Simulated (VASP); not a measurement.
# ZrIn3 under changes of volume

One of the cells (22.870 Å³/atom); the others are scaled copies at fixed shape and fractional positions:

```
In Zr
1.0
    -2.14563    2.14563    4.96779
     2.14563   -2.14563    4.96779
     2.14563    2.14563   -4.96779
In Zr
3 1
Direct
  0.50000 0.50000 0.00000
  0.75000 0.25000 0.50000
  0.25000 0.75000 0.50000
  0.00000 0.00000 0.00000
```

The cell comes from a database or a generator and needn't be the stable form of this composition.

| Item | Value |
| --- | --- |
| Program | VASP 6.6.1 |
| Functional | PBE |
| Potentials or basis | VASP PAW PBE potentials, release 64 (In_d, Zr_sv) |
| Cutoff | 520 eV |
| k mesh | 9 × 9 × 9 |
| Occupations | fermi-dirac, width 0.05 eV |
| Spin | no spin polarisation |

```tsv
volume (Å³/atom)	energy over the lowest point (meV/atom)	pressure (GPa)
21.077	?	?
21.525	22.18	5.4
21.974	9.69	3.4
22.870	0.00	0.0
23.319	1.72	-1.4
23.767	7.20	-2.6
```

Question: What does the run at 21.077 Å³/atom give?

Answer: Energy over the lowest point 40.64 meV/atom; pressure 7.7 GPa.

Worked out: A Birch-Murnaghan fit of order 3 (a polynomial in V^(-2/3)) to the other rows has its minimum at 22.90 Å³/atom with B0 = V·E''(V) = 76 GPa and B' = 4.7 at fixed shape and positions, which overstates the stiffness. It gives 40.54 meV/atom at 21.077 Å³/atom, against the run's 40.64, and -dE/dV = 7.7 GPa, against 7.7.

Energies are extrapolated to zero smearing.

Run times: 6 timed runs behind this (PBE equation of state; inputs of 4 atoms) needed 3.4 to 5.4 min of wall time each (median 4.5 min), on one MPI rank of AMD EPYC 9R45 (Zen 5). Launch command: `mpirun -np 1 vasp_std > vasp.out`. The hosts were shared with other jobs.
